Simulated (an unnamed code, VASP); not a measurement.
# Cross-check of Si3N4 between VASP and the unnamed code

Wanted: the spread between two codes on one cell, functional and k mesh. The cell is taken from a series of runs on this material, whose earlier steps may have relaxed, scaled, displaced or heated it; both programs get it as it stands.

Main program and level: unnamed code; plane waves, with VASP 6.6.1 beside it; HSE06.

### Step 1. The structure

Symmetry: P6_3/m, No. 176, hexagonal system. Conventional cell: a = 7.756 Å, b = 7.756 Å, c = 2.964 Å, α = 90.00°, β = 90.00°, γ = 120.00°. Si has 4 N at 1.76 to 1.77 Å nearest. Nearest to N lie 3 Si at 1.77 Å. N has 3 Si at 1.76 Å nearest. Farther neighbours and most contacts between anions are not listed.

### Step 2. The unnamed code: single point, HSE06

The unnamed code runs on its PAW soft_1 files.

With cell and atoms fixed, the geometry can't cause a difference; cores, projectors, grids and the points listed under the comparison can.

input.yaml reads:

```yaml
crystal:
  lattice:
    - [7.756488, 0.0, 0.0]
    - [-3.878244, 6.7173156521, 0.0]
    - [0.0, 0.0, 2.964426]
  atoms:
    - { symbol: Si, position: [0.7709434722, 0.1768505666, 0.25] }
    - { symbol: Si, position: [0.5940929056, 0.7709434722, 0.75] }
    - { symbol: Si, position: [0.8231494334, 0.5940929056, 0.25] }
    - { symbol: Si, position: [0.2290565278, 0.8231494334, 0.75] }
    - { symbol: Si, position: [0.4059070944, 0.2290565278, 0.25] }
    - { symbol: Si, position: [0.1768505666, 0.4059070944, 0.75] }
    - { symbol: "N", position: [0.032816564, 0.3304177397, 0.25] }
    - { symbol: "N", position: [0.7023988243, 0.032816564, 0.75] }
    - { symbol: "N", position: [0.6695822603, 0.7023988243, 0.25] }
    - { symbol: "N", position: [0.967183436, 0.6695822603, 0.75] }
    - { symbol: "N", position: [0.2976011757, 0.967183436, 0.25] }
    - { symbol: "N", position: [0.3304177397, 0.2976011757, 0.75] }
    - { symbol: "N", position: [0.6666666667, 0.3333333333, 0.25] }
    - { symbol: "N", position: [0.3333333333, 0.6666666667, 0.75] }
kpoints:
  mp_grid: { grid: [3, 3, 4] }
  band_path:
    path:
      - [0.0, 0.0, 0.0]
      - [0.5, 0.0, 0.0]
      - [0.33333333, 0.33333333, 0.0]
      - [0.0, 0.0, 0.5]
      - [0.5, 0.0, 0.5]
      - [0.33333333, 0.33333333, 0.5]
      - [0.0, 0.0, 0.15]
    npoints: 1
hamiltonian:
  xc: hse06
  pseudopotentials: { kind: paw, paw: { folder: soft_1 } }
scf:
  occupations: { method: fixed }
  n_extra_bands: 8
output:
  eigenvalues: true
  write_density: true
  write_potential: true
  elf: true
  volumetric_format: npy
```

Run with:

```
$ dft run input.yaml --threads 3 --pin off --max-ram 92160MiB --backend cuda --events-out ev --progress --plain --runs-dir out --devices 1 --max-vram 13GiB
```

Numbers of over 12 decimals in the logs are rounded to 6 here.

The log of the run:

```text
scf.n_extra_bands = 8 over 32 filled bands (N_el = 64.0): the run solves 40 bands
GPUs: using 1 of 1 available (devices: 1).
Engine: dft, x86_64-unknown-linux-gnu
Pseudopotentials: kind: paw
Pseudopotential: Si, paw, valence charge 4, recommended cutoff 420 eV (normal), soft_1/Si.paw
Pseudopotential: N, paw, valence charge 5, recommended cutoff 420 eV (normal), soft_1/N.paw
Functional definition: HSE06
  parameter a = 0.25
  parameter omega = 0.11/bohr
  exchange = pbe_x - a*pbe_x_sr(omega) + a*exact_x_sr(omega)
  correlation = pbe_c
davidson cushion auto → on  (no smearing: the cushion is to keep the highest requested band from converging to the state above it; pin scf.eigensolver.cushion to override)
device memory: the entry about to start is reckoned to put 2.2 GiB on a device that reports 54.1 GiB free (of which the cap on the GPU budget leaves the run 13.0 GiB)
GPU FFT provider: cuFFT
GPU libraries: cuBLAS 13.8.2, cuFFT 12.4.0, cuSOLVER 12.3.4
Crystal: 14 atoms, lattice volume = 154.455 Å³
Basis set: ecut = 420 eV, 2991 PW (Γ)
Bands: 40, of which v1, the nominal top of the filled ones, is band 32 counted from 1 (31 counted from 0)
Symmetry: 12 space group operations
Space group: P63/m (ITA 176), of the structure as read, at distance tolerance 5.4e-5 Å
k-points: 9 of 36
Non-local potential: Si, projectors of the file, l = 0: 2, l = 1: 2, l = 2: 1
Non-local potential: N, projectors of the file, l = 0: 2, l = 1: 2, l = 2: 1
PAW form: soft (Blöchl's): semilocal exchange-correlation on the pseudo side does not see the compensation charge
PAW frozen core: Si, regenerated for the run's functional, and the local potential with it (the file was generated under x = pbe(κ = 0.804, μ = 0.219515), c = pbe(β = 0.066725))
PAW frozen core: N, regenerated for the run's functional, and the local potential with it (the file was generated under x = pbe(κ = 0.804, μ = 0.219515), c = pbe(β = 0.066725))
PAW one-centre angular grid: Si, 110 points (default); XC on 64 Gauss nodes
PAW one-centre angular grid: N, 110 points (default); XC on 64 Gauss nodes
Initial density: superposition of atomic densities (chi_scale 0.1, normalization cell, long waves kept (reshape's long-wave potential 0.01 eV rms))
Initial wavefunctions: pseudopotential atomic-orbital guess
GPU buffer pool allocated for 58320 grid points (all kernels)
GPU transforms: local potential and band sums: pruned to the plane-wave sphere, on 54×54×20
Functional: x = pbe(κ = 0.804, μ = 0.219515), c = pbe(β = 0.066725), warm-up for x = pbe(κ = 0.804, μ = 0.219515) + 0.25 (exact − pbe) at short range (hse, ω = 0.207870 Å⁻¹), c = pbe(β = 0.066725); HSE06 as pw.x's `hse` composes it (authors' and Libxc's form: `xc: wpbeh`)
SCF iter   1: F=—  HF=-6912.123338 eV  |F-HF|=—  |Δ(HF+E_count)|=         —  Δρ=1.46e-1  dr2=3.52e1  ethr=1.00e-1  ⟨swp⟩=4.4  Hψ=1385  notcnv=0
preconditioner: auto → none  [insulator: Δε(μ)=5.362 eV  Ē_g=14.098 eV  n_scr=32 (ndim 8)  ℏωp=23.9 eV  f_vac=0.013]
SCF iter   2: F=—  HF=-6902.649803 eV  |F-HF|=—  |Δ(HF+E_count)|=    9.47e0  Δρ=7.01e-2  dr2=4.10e0  ethr=5.51e-2  ⟨swp⟩=3.1  Hψ=1071  notcnv=0
SCF iter   3: F=—  HF=-6901.628701 eV  |F-HF|=—  |Δ(HF+E_count)|=    1.02e0  Δρ=2.55e-2  dr2=4.26e-1  ethr=6.41e-3  ⟨swp⟩=3.2  Hψ=1012  notcnv=0  defer=2
iter 4 solved again at ethr=3.01e-5 eV; its pass at ethr=6.66e-4 eV (dr2=1.92e-2 eV) is discarded
SCF iter   4: F=—  HF=-6901.649553 eV  |F-HF|=—  |Δ(HF+E_count)|=   2.09e-2  Δρ=4.50e-3  dr2=2.64e-2  ethr=3.01e-5  ⟨swp⟩=5.1  Hψ=1939  notcnv=0  defer=1
eigensolver tolerance schedule calibrated: the retry pair's looser diagonalisation under-reported the residual by θ = 0.27 (0.20/decade); ethr = c·dr2/N_el runs at the constant in force after the calibration composes with the one it found (an armed cap, an earlier calibration), c = 2.5e-2
SCF iter   5: F=—  HF=-6901.642450 eV  |F-HF|=—  |Δ(HF+E_count)|=   7.10e-3  Δρ=2.41e-3  dr2=5.71e-3  ethr=1.01e-5  ⟨swp⟩=4.4  Hψ=1126  notcnv=0
SCF iter   6: F=-6901.640296 eV  HF=-6901.640798 eV  |F-HF|=5.01e-4  |Δ(HF+E_count)|=   1.65e-3  Δρ=5.97e-4  dr2=6.17e-4  ethr=2.19e-6  ⟨swp⟩=4.3  Hψ=1283  notcnv=0  defer=1
SCF 1 stopped early in 6 iterations: F = -6901.640296 eV  dr2 = 6.17e-4
  greatest PAW one-centre occupation: 0.788 electrons in one spin orbital (limit 2), on the N atom at site 13 (counted from 0), in its partial waves of l = 0
device memory: the entry about to start is reckoned to put 2.8 GiB on a device that reports 54.0 GiB free (of which the cap on the GPU budget leaves the run 13.0 GiB)
GPU FFT provider: cuFFT
GPU libraries: cuBLAS 13.8.2, cuFFT 12.4.0, cuSOLVER 12.3.4
Initial density: handed on by an earlier stage of this run
Initial wavefunctions: those handed on with the density
GPU buffer pool allocated for 58320 grid points (all kernels)
GPU transforms: local potential and band sums: pruned to the plane-wave sphere, on 54×54×20
Functional: x = pbe(κ = 0.804, μ = 0.219515) + 0.25 (exact − pbe) at short range (hse, ω = 0.207870 Å⁻¹), c = pbe(β = 0.066725); HSE06 as pw.x's `hse` composes it (authors' and Libxc's form: `xc: wpbeh`)
Exchange kernel: α = 0.2500, screened, ω = 0.2079 Å⁻¹, Wigner–Seitz truncation, v(0) = 1021.6129 eV·Å³, q-mesh 3×3×4, nearest image of the exchange supercell L = 11.86 Å, pair-density grid 40×40×18, without the augmentation charges, whose exchange is taken in its separable form by FFT convolution over the k-point mesh (sized by the pseudopotential files, 45×45×20 at the most), smooth part of the exact exchange by density-matrix convolution in up to 2.00 GiB of GPU memory as planned if the GPU has room (build and FFT work areas not counted)
Frozen-core exchange: fock
SCF iter   1: F=—  HF=-6904.645096 eV  |F-HF|=—  |Δ(HF+E_count)|=         —  Δρ=6.67e-3  dr2=4.41e-2  ethr=9.63e-6  ⟨swp⟩=7.9  Hψ=1979  notcnv=0
preconditioner: auto → none  [insulator: Δε(μ)=5.588 eV  Ē_g=14.978 eV  n_scr=32 (ndim 8)  ℏωp=23.9 eV  f_vac=0.037]
SCF iter   2: F=—  HF=-6904.627496 eV  |F-HF|=—  |Δ(HF+E_count)|=   1.76e-2  Δρ=1.61e-3  dr2=4.79e-3  ethr=9.63e-6  ⟨swp⟩=4.0  Hψ=1195  notcnv=0
SCF iter   3: F=—  HF=-6904.650227 eV  |F-HF|=—  |Δ(HF+E_count)|=   2.27e-2  Δρ=9.53e-4  dr2=8.58e-4  ethr=1.06e-6  ⟨swp⟩=4.7  Hψ=1504  notcnv=0
SCF iter   4: F=—  HF=-6904.649974 eV  |F-HF|=—  |Δ(HF+E_count)|=   2.52e-4  Δρ=2.37e-4  dr2=1.56e-4  ethr=3.12e-7  ⟨swp⟩=4.0  Hψ=1248  notcnv=0
SCF iter   5: F=—  HF=-6904.649944 eV  |F-HF|=—  |Δ(HF+E_count)|=   3.01e-5  Δρ=1.02e-4  dr2=4.63e-5  ethr=4.23e-8  ⟨swp⟩=4.1  Hψ=1226  notcnv=0
SCF iter   6: F=-6904.650324 eV  HF=-6904.650341 eV  |F-HF|=1.70e-5  |Δ(HF+E_count)|=   3.97e-4  Δρ=1.24e-4  dr2=2.42e-5  ethr=3.62e-9  ⟨swp⟩=6.6  Hψ=1692  notcnv=0  defer=24
SCF 2 stopped early in 6 iterations: F = -6904.650324 eV  dr2 = 2.42e-5
  greatest PAW one-centre occupation: 0.789 electrons in one spin orbital (limit 2), on the N atom at site 13 (counted from 0), in its partial waves of l = 0
hybrid outer 1: dexx = +2.730e-2 eV, tail = 8.03e-5 eV
GPU FFT provider: cuFFT
GPU libraries: cuBLAS 13.8.2, cuFFT 12.4.0, cuSOLVER 12.3.4
GPU buffer pool allocated for 58320 grid points (all kernels)
GPU transforms: local potential and band sums: pruned to the plane-wave sphere, on 54×54×20
Exchange kernel: α = 0.2500, screened, ω = 0.2079 Å⁻¹, Wigner–Seitz truncation, v(0) = 1021.6129 eV·Å³, q-mesh 3×3×4, nearest image of the exchange supercell L = 11.86 Å, pair-density grid 40×40×18, without the augmentation charges, whose exchange is taken in its separable form by FFT convolution over the k-point mesh (sized by the pseudopotential files, 45×45×20 at the most), smooth part of the exact exchange by density-matrix convolution in up to 2.00 GiB of GPU memory as planned if the GPU has room (build and FFT work areas not counted)
Frozen-core exchange: fock
SCF iter   1: F=—  HF=-6904.650078 eV  |F-HF|=—  |Δ(HF+E_count)|=         —  Δρ=4.37e-5  dr2=2.51e-6  ethr=6.27e-7  ⟨swp⟩=3.6  Hψ=820  notcnv=0
preconditioner: auto → none  [insulator: Δε(μ)=5.583 eV  Ē_g=14.987 eV  n_scr=32 (ndim 8)  ℏωp=23.9 eV  f_vac=0.038]
iter 2 solved again at ethr=6.44e-11 eV; its pass at ethr=3.84e-9 eV (dr2=4.12e-8 eV) is discarded
SCF iter   2: F=—  HF=-6904.650078 eV  |F-HF|=—  |Δ(HF+E_count)|=   1.03e-7  Δρ=9.29e-6  dr2=1.61e-7  ethr=6.44e-11  ⟨swp⟩=3.0  Hψ=2088  notcnv=0
SCF iter   3: F=—  HF=-6904.650079 eV  |F-HF|=—  |Δ(HF+E_count)|=   8.66e-7  Δρ=1.29e-5  dr2=2.31e-7  ethr=6.44e-11  ⟨swp⟩=6.8  Hψ=1588  notcnv=0  defer=17
SCF iter   4: F=-6904.650078 eV  HF=-6904.650078 eV  |F-HF|=3.02e-9  |Δ(HF+E_count)|=   8.02e-8  Δρ=1.75e-6  dr2=5.00e-9  ethr=6.44e-11  ⟨swp⟩=4.1  Hψ=1241  notcnv=0
SCF 3 converged in 4 iterations: F = -6904.650078 eV  dr2 = 5.00e-9
hybrid outer 2: dexx = +9.973e-7 eV, tail = 1.88e-8 eV, Δε = 3.47e-3 eV (about 8.06e-5 eV left of the loop's levels)
device memory: the entry about to start is reckoned to put 0.8 GiB on a device that reports 55.3 GiB free (of which the cap on the GPU budget leaves the run 13.0 GiB)
NSCF: frozen V_eff on 7 k-points
hybrid SCF converged: 2 outer / 10 inner (+6 warm-up), last move |dexx| = 9.97e-7 eV, tail = 1.88e-8 eV
Stability not checked: this state was not tested for a lower state beside it, because the functional holds exact exchange (a hybrid, or Hartree-Fock), whose exchange loop this test does not read (fock_operator; see scf.lower_state_search)
Free energy (F): -6904.650079 eV
Frozen-core exchange: fock
Harris-Foulkes:  -6904.650079 eV  (|F-HF|=3.02e-9)
Internal energy: -6904.650079 eV  (E = F + TS)
E sigma→0 (E₀):  -6904.650079 eV
Fermi energy:    6.621900 eV
--- Per-component energies (eV) ---
  E_band       = -63.997841
  E_kinetic    = 1317.086159
  E_local      = -2063.807453  (includes V_loc(G=0)·N_el)
  E_nonlocal   = 391.596852
  E_hartree    = 730.307772
  E_xc         = -664.982426
  E_vxc        = -723.085695  (∫ρ·V_xc dr)
  E_exx        = -147.564837  (= α·E_x^exact, valence–valence)
  E_paw        = -4108.054149  (= ΣΔE_a)
  E_vpaw       = -151.281758  (= ΣTr[D̂ρ^β])
  E_aug_tail   = 0.007305  (compensation charges beyond the density's cutoff)
  E_ewald      = -2358.707430
  E_core_change = -0.531871  (= ΣΔE_core)
  E_smearing   = -0.000000  (= −TS)
  E_closure    = -0.000000  (closes the sum)
  Σ components = -6904.650079   (vs F -6904.650079, Δ=1.82e-12)
--- Band table (eV; the first three rows and the last of 9) ---
  k-point 0: bands = [... 28 lower, 5.4220, 6.2076, 6.2428, 6.4549, 12.2041, 12.3590, 12.6991, 12.6991, ... 4 higher]
  k-point 1: bands = [... 28 lower, 5.0925, 5.3651, 5.3651, 6.6219, 13.5471, 13.5471, 14.3282, 14.6621, ... 4 higher]
  k-point 2: bands = [... 28 lower, 5.0345, 5.0345, 5.3796, 5.3796, 12.5986, 12.5986, 12.5986, 12.5986, ... 4 higher]
  k-point 8: bands = [... 28 lower, 5.2666, 5.2666, 5.5856, 5.5856, 12.8456, 12.8456, 13.7948, 13.7948, ... 4 higher]
```

Run time: 25 s. Hardware: 1 × NVIDIA H100 80GB HBM3 (shared by up to 6 runs) with 3 threads of AMD EPYC 7R13 (Zen 3), shared host; peak memory 1.4 GiB.

[end of part 1 of 2]

[Lines on the potential files, build, host, timing and source positions are cut from VASP's logs without a mark.]

[Logs are printed without paths, hosts, clocks, repeated set-up lines and the standing remarks that a program may print on its own settings, such as how far it seeks lower states.]

[Hosts, paths, dates, database ids (printed as entryN), source tags and the programs' standing remarks are cut or masked in the printed files.]

[VASP runs that did not converge can be left out without a line of their own.]
